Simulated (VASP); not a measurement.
# In16SO23 (a cell with a defect) in VASP: a series of runs, part 2 of 2

VASP 6.6.1. Earlier steps stand in the parts before.

## 4. Single point, PBE

Input file INCAR:

```
SYSTEM = In16SO23
PREC = Accurate
ENCUT = 520
EDIFF = 1E-6
ISMEAR = -1
SIGMA = 0.01
LREAL = Auto
LASPH = .True.
NELM = 120
ALGO = Normal
ISIF = 2
LWAVE = .False.
LCHARG = .False.
GGA = PE
NELECT = 351.0
NBANDS = 202
GGA_COMPAT = .False.
```

Input file KPOINTS:

```
Automatic mesh
0
Gamma
  1 1 1
  0.25 0.25 0.25
```

Input file POSCAR:

```
In16SO23
1.0
   -5.1442825100      5.1442825100      5.1442825100
    5.1442825100     -5.1442825100      5.1442825100
    5.1442825100      5.1442825100     -5.1442825100
In S O
16 1 23
Direct
    0.2810961951      0.5293674930      0.7481893003
    0.7134549285      0.4662804217      0.2503645050
    0.0057259780      0.5074677905      0.0035461610
   -0.0003282299      0.0029008572      0.4980305681
    0.7558902639      0.2860562738      0.5343150252
    0.2143955874      0.7088851649      0.4622036296
    0.8232431160      0.0738792403      0.7704877874
    0.2154045566      0.9648739169      0.2486974210
    0.5348364289      0.7519484062      0.2753370998
    0.7479960393      0.7780581386      0.0281647441
    0.4968826655     -0.0023690604     -0.0017807317
    0.4870830684      0.4703597617      0.4899258572
    0.2567599314      0.2177441510      0.9688489849
    0.4679686074      0.2456629191      0.7192496136
    0.9640067856      0.2477204036      0.2188333135
    0.0296383470      0.7506717685      0.7842368966
    0.5408162174      0.7870897632      0.5841167550
    0.7705188719      0.5391445200      0.5349232061
    0.5091597046      0.2339722804      0.9649323747
    0.7706231684      0.7277240954      0.2624601463
    0.2188910075      0.4485321434      0.4624804344
    0.2736744106      0.0098909590      0.0472986897
    0.4579768311      0.4663365032      0.2316186826
    0.9580885873      0.7292002172      0.9932242575
    0.7333094141      0.2256344693      0.2686618032
    0.9537964237      0.5022344117      0.2280207190
    0.2282863039      0.9637410832      0.5044787718
    0.0607483319      0.2870824549      0.0245874581
    0.0383288239      0.4923563491      0.7673397574
    0.7299947242      0.9930399575      0.9549617178
    0.2752300571      0.7376632078      0.2345497168
    1.0003605973      0.9624134817      0.7316117586
    0.7367980841      0.2757228870      0.7779286877
    0.2547736430      0.7691116942      0.7298720912
    0.2287018150      0.2709652718      0.7374010689
    0.4924215922      0.7634138629      0.0313800292
    0.0044098840      0.0393591032      0.2656025002
    0.7682654425      0.0398302748      0.4907326676
    0.5411355313      0.5271251934      0.7708527939
    0.4659378193      0.2166601546      0.4574027855
```

Potentials or basis: VASP PAW PBE potentials, release 64 (In_d, S, O).

On the command line:

```sh
> cat potpaw_PBE.64/In_d/POTCAR potpaw_PBE.64/S/POTCAR potpaw_PBE.64/O/POTCAR > POTCAR
> mpirun -np 1 vasp_std > vasp.out
```

OUTCAR:

```text
SYSTEM = In16SO23
   PREC = Accurate
   ENCUT = 520
   EDIFF = 1E-6
   ISMEAR = -1
   LREAL = Auto
   LASPH = .True.
   NELM = 120
   ISIF = 2
   GGA = PE
   NELECT = 351.0

 ion  position               nearest neighbor table
   1  0.281  0.529  0.748-  29 2.15  35 2.15  21 2.21  36 2.23  39 2.27  34 2.28  12 3.40  11 3.42
                            10 3.42   6 3.43  14 3.45  16 3.47   4 3.84   5 3.84   9 3.85   3 3.86
   2  0.713  0.466  0.250-  26 2.14  20 2.17  18 2.22  23 2.23  19 2.23  25 2.26  13 3.35  12 3.39
                             5 3.41   9 3.41  11 3.42  15 3.44   6 3.66  14 3.88  10 3.90  16 3.91
   3  0.006  0.507  0.004-  24 2.18  33 2.18  29 2.19  31 2.19  26 2.21  28 2.23   7 3.18   8 3.34
                             6 3.35  16 3.37   5 3.42  15 3.47  10 3.85   9 3.86   1 3.86  14 3.92
   4  1.000  0.003  0.498-  27 2.16  38 2.18  35 2.21  37 2.21  32 2.23  20 2.23   7 3.31   9 3.39
                             8 3.39  14 3.41  10 3.42  13 3.44   6 3.72  15 3.82   1 3.84   5 3.84
   5  0.756  0.286  0.534-  38 2.14  25 2.17  18 2.21  29 2.22  40 2.24  33 2.26   7 3.31  12 3.32
                            16 3.40   2 3.41   3 3.42  14 3.47  15 3.84   4 3.84   1 3.84   9 3.91
   6  0.214  0.709  0.462-  26 2.12  27 2.13  34 2.13  21 2.33  31 2.34  17 2.48   3 3.35  15 3.36
                             8 3.42   1 3.43   2 3.66   4 3.72  12 3.72  16 3.73   9 3.73  11 3.90
   7  0.823  0.074  0.770-  28 2.11  33 2.17  32 2.19  38 2.26  30 2.28  17 2.39   3 3.18  13 3.21
[... 477 lines left out ...]
------------------------ aborting loop because EDIFF is reached ----------------------------------------

  FORCE on cell =-STRESS in cart. coord.  units (eV):
  Direction    XX          YY          ZZ          XY          YZ          ZX
  --------------------------------------------------------------------------------------
  -------------------------------------------------------------------------------------
  Total       -0.5160266     -0.3817581      5.5390311     -1.0028260      1.7821869      2.5029183
  in kB       -1.5182674     -1.1232189     16.2970863     -2.9505417      5.2435981      7.3641533
  external PRESSURE =       4.5518666 kB  Pullay stress =       0.0000000 kB

 VOLUME and BASIS-vectors are now :
 -----------------------------------------------------------------------------
  energy-cutoff  :      520.00
  volume of cell :      544.55
      direct lattice vectors                 reciprocal lattice vectors
    -5.144282510  5.144282510  5.144282510     0.000000000  0.097195284  0.097195284
     5.144282510 -5.144282510  5.144282510     0.097195284  0.000000000  0.097195284
     5.144282510  5.144282510 -5.144282510     0.097195284  0.097195284  0.000000000

 POSITION                                       TOTAL-FORCE (eV/Angst)
 -----------------------------------------------------------------------------------
      5.12607      2.57172      0.32036         0.008668      0.003989      0.003989
      0.01641      2.55948      4.78095         0.000387      0.002003      0.004871
      2.59934     -2.56286      2.62177         0.013524      0.004793     -0.013393
     -2.56566      7.68968      2.59551        -0.002311     -0.000446      0.002175
      0.33171      5.16563      2.61140         0.003073      0.000919     -0.004487
      4.92150     -0.16609      2.37191        -0.015363      0.021978      0.016850
[... 32 lines left out ...]
      3.89341      4.03756      1.52995         0.005549      0.001668      0.014553
      1.07065      3.63536      1.15847        -0.019092      0.011704     -0.004179
 -----------------------------------------------------------------------------------
    total drift:                                0.012104      0.013266     -0.018940

  FREE ENERGIE OF THE ION-ELECTRON SYSTEM (eV)
  ---------------------------------------------------
  free  energy   TOTEN  =      -225.0004106752 eV

  energy  without entropy=     -224.9865477290  energy(sigma->0) =     -224.99347920
```

OSZICAR:

```text
N       E                     dE             d eps       ncg     rms          rms(c)
DAV:   1     0.633980461074E+04    0.63398E+04   -0.14761E+05   412   0.245E+03
DAV:   2     0.153138735080E+04   -0.48084E+04   -0.46627E+04   404   0.756E+02
DAV:   3    -0.270785756950E+01   -0.15341E+04   -0.14538E+04   420   0.346E+02
DAV:   4    -0.253870992723E+03   -0.25116E+03   -0.24585E+03   528   0.138E+02
DAV:   5    -0.263585967768E+03   -0.97150E+01   -0.96149E+01   520   0.309E+01    0.437E+01
DAV:   6    -0.224971514736E+03    0.38614E+02   -0.19382E+02   584   0.638E+01    0.369E+01
DAV:   7    -0.225289642472E+03   -0.31813E+00   -0.18223E+01   536   0.131E+01    0.102E+01
DAV:   8    -0.225068139665E+03    0.22150E+00   -0.20359E+00   624   0.542E+00    0.547E+00
DAV:   9    -0.225019035778E+03    0.49104E-01   -0.47471E-01   616   0.413E+00    0.287E+00
DAV:  10    -0.224993932596E+03    0.25103E-01   -0.24210E-01   568   0.239E+00    0.796E-01
DAV:  11    -0.224997817888E+03   -0.38853E-02   -0.74741E-02   528   0.126E+00    0.387E-01
DAV:  12    -0.224998925424E+03   -0.11075E-02   -0.98064E-03   616   0.531E-01    0.259E-01
DAV:  13    -0.224999975822E+03   -0.10504E-02   -0.23268E-03   560   0.216E-01    0.129E-01
DAV:  14    -0.225000350522E+03   -0.37470E-03   -0.66194E-04   544   0.112E-01    0.473E-02
DAV:  15    -0.225000393588E+03   -0.43066E-04   -0.21413E-04   552   0.911E-02    0.379E-02
DAV:  16    -0.225000406803E+03   -0.13216E-04   -0.34833E-05   528   0.339E-02    0.206E-02
DAV:  17    -0.225000410961E+03   -0.41576E-05   -0.15019E-05   448   0.145E-02    0.817E-03
DAV:  18    -0.225000410675E+03    0.28584E-06   -0.14901E-06   264   0.682E-03
   1 F= -.22500041E+03 E0= -.22499348E+03  d E =-.138629E-01
```

Wall time 11 min (1 thread of Intel Xeon 8259CL, shared host); peak memory 0.72 GiB.

Results:

| Item | Value |
| --- | --- |
| Free energy | -225.0004 eV |
| Largest force | 0.057 eV/Å |

Forces on the atoms (eV/Å):
```
In   0.009  0.004  0.004
In   0.000  0.002  0.005
In   0.014  0.005 -0.013
In  -0.002  0.000  0.002
In   0.003  0.001 -0.004
In  -0.015  0.022  0.017
In  -0.021 -0.020 -0.049
In   0.001  0.003 -0.003
In   0.021  0.024 -0.030
In  -0.003 -0.005 -0.003
In  -0.007 -0.014 -0.003
In   0.017 -0.018  0.019
In   0.002  0.003  0.002
In  -0.016  0.001 -0.006
In  -0.001 -0.012 -0.004
In   0.008  0.002 -0.003
S   -0.005 -0.003  0.002
O    0.014 -0.005  0.011
O   -0.005  0.006  0.013
O   -0.005  0.013  0.010
O    0.002  0.009  0.022
O    0.003 -0.004  0.001
O    0.011 -0.012 -0.005
O   -0.003 -0.009 -0.006
O   -0.001  0.007 -0.004
O   -0.013 -0.009 -0.004
O    0.006  0.006  0.008
O    0.021  0.022  0.012
O   -0.007  0.003  0.004
O   -0.012 -0.014  0.010
O    0.001  0.009 -0.001
O   -0.013 -0.004 -0.005
O    0.008 -0.011 -0.009
O   -0.002  0.007  0.013
O    0.004 -0.006 -0.004
O    0.000 -0.011 -0.003
O    0.003  0.001  0.006
O   -0.004 -0.004 -0.010
O    0.006  0.002  0.015
O   -0.019  0.012 -0.004
```

Caveat: the k points lie up to 0.86 Å⁻¹ apart, too coarse for converged energies and pressures of a metal; the cell carries a net charge on a neutralising background, which shifts energy and pressure; the cell is charged against a uniform background, so pressure and absolute levels hang on convention; spin-orbit coupling is left out, which moves the levels of the heavy elements; an odd number of electrons without spin polarisation forces a metal; a magnetic or distorted state may lie lower.

## 5. Single point, PBE

Input file INCAR:

```
SYSTEM = In16SO23
PREC     = Accurate       ! precision mode
ENCUT    = 520            ! plane-wave cutoff, eV
EDIFF    = 1E-6           ! SCF threshold, eV
ISMEAR   = -1             ! smearing method
SIGMA    = 0.01           ! smearing width, eV
LREAL    = Auto         
LASPH    = .True.         ! aspherical terms in the spheres
NELM     = 120            ! most SCF steps
ALGO     = Normal         ! electronic algorithm
ISIF     = 2              ! what is computed and relaxed
LWAVE    = .False.        ! write WAVECAR
LCHARG   = .True.         ! write CHGCAR
GGA      = PE             ! functional
LELF     = .True.         ! ELF
LVHAR    = .True.       
NBANDS   = 202            ! bands
NELECT   = 353.0        
GGA_COMPAT= .False.
```

KPOINTS is that of step 4.

Input file POSCAR:

```
In16SO23
1.0
   -5.1442825144      5.1442825144      5.1442825144
    5.1442825144     -5.1442825144      5.1442825144
    5.1442825144      5.1442825144     -5.1442825144
In S O
16 1 23
Direct
    0.2826965969      0.5309862279      0.7487260461
    0.7134705502      0.4669972447      0.2498660281
    0.0044504305      0.5083938042      0.0016967849
    0.0001346432      0.0035152905      0.4984744501
    0.7575214474      0.2875329626      0.5353530075
    0.2192040151      0.7105132761      0.4605161370
    0.8179088614      0.0697508384      0.7735776398
    0.2145238882      0.9642878376      0.2467910635
    0.5328982273      0.7512191221      0.2757802733
    0.7490938027      0.7826027025      0.0285376774
    0.5003803359     -0.0001937308     -0.0017095735
    0.4867457981      0.4698895954      0.4881551801
    0.2561509564      0.2171955804      0.9668118982
    0.4684310837      0.2471975382      0.7188581417
    0.9637305595      0.2487794551      0.2205246123
    0.0308624051      0.7515821373      0.7828856218
    0.5405275003      0.7818963139      0.5700511344
    0.7712028812      0.5416494755      0.5363534053
    0.5101525398      0.2332293258      0.9631790010
    0.7711304805      0.7292016494      0.2637330416
    0.2184887113      0.4484849090      0.4623484819
    0.2738289321      0.0099182001      0.0454495967
    0.4555460626      0.4591898476      0.2272035844
    0.9552431449      0.7297835665      0.9880981974
    0.7329570307      0.2290072411      0.2719323423
    0.9550823051      0.5035264452      0.2282424160
    0.2310940940      0.9647008110      0.5066129497
    0.0610948402      0.2886091690      0.0226124023
    0.0385248708      0.4936312051      0.7655270147
    0.7380638461      1.0048859970      0.9663889935
    0.2686012660      0.7372345162      0.2247306546
    0.9991962237      0.9628094054      0.7323932980
    0.7374573094      0.2759786931      0.7783178411
    0.2565295736      0.7709937723      0.7285770547
    0.2280921382      0.2719056528      0.7379123468
    0.4914348070      0.7648120238      0.0321094823
    0.0109404540      0.0432226727      0.2706707374
    0.7729744393      0.0452899998      0.4943076657
    0.5410385249      0.5277394313      0.7691004231
    0.4672925710      0.2156830533      0.4545909524
```

On the command line:

```sh
> cat potpaw_PBE.64/In_d/POTCAR potpaw_PBE.64/S/POTCAR potpaw_PBE.64/O/POTCAR > POTCAR
> mpirun -np 1 vasp_std > vasp.out
```

Wall time 12 min (1 thread of Intel Xeon 8259CL, shared host); peak memory 0.72 GiB.

The run converged. Its results:

| Property | Result |
| --- | --- |
| Free energy | -210.7145 eV |
| Largest force | 0.065 eV/Å |

Forces on the atoms (eV/Å):
```
In   0.004  0.008  0.008
In  -0.001 -0.011 -0.002
In  -0.001  0.004 -0.005
In   0.004 -0.006  0.004
In  -0.002  0.009 -0.006
In  -0.023  0.022  0.016
In  -0.037 -0.030 -0.044
In   0.009  0.005  0.003
In   0.012  0.019 -0.028
In   0.012 -0.012 -0.010
In  -0.012 -0.003  0.001
In   0.028 -0.023  0.019
In  -0.003  0.004  0.007
In  -0.006 -0.007 -0.008
In   0.011 -0.005  0.005
In   0.001  0.008  0.001
S    0.000  0.010  0.005
O    0.013 -0.001  0.015
O    0.000  0.010  0.010
O   -0.018  0.015  0.010
O   -0.005 -0.003  0.018
O    0.012 -0.009 -0.008
O    0.017  0.003 -0.002
O   -0.007 -0.006 -0.004
O    0.003  0.000  0.001
O   -0.011 -0.016 -0.002
O    0.004  0.002  0.006
O    0.025  0.015  0.016
O    0.013 -0.003 -0.011
O   -0.022 -0.008  0.003
O    0.006  0.001 -0.003
O   -0.016 -0.001 -0.018
O    0.012 -0.004 -0.002
O    0.007 -0.006  0.004
O   -0.001 -0.002 -0.011
O    0.002 -0.006  0.000
O   -0.007  0.005  0.010
O   -0.005 -0.003 -0.008
O    0.003  0.021  0.012
O   -0.019  0.005 -0.003
```

Levels at points of the mesh, in eV from the Fermi level:
| k point | band 172 | band 173 | band 174 | band 175 | band 176 | band 177 | band 178 | band 179 | band 180 | band 181 |
| --- | --- | --- | --- | --- | --- | --- | --- | --- | --- | --- |
| (0.25, 0.25, 0.25) | -3.70 | -3.66 | -3.57 | -3.43 | -3.27 | 0.00 | 0.02 | 0.09 | 0.18 | 1.51 |

Caveat: the k points lie up to 0.86 Å⁻¹ apart, too coarse for converged energies and pressures of a metal; the cell carries a net charge on a neutralising background, which shifts energy and pressure; the cell is charged against a uniform background, so pressure and absolute levels hang on convention; spin-orbit coupling is left out, which moves the levels of the heavy elements; an odd number of electrons without spin polarisation forces a metal; a magnetic or distorted state may lie lower.
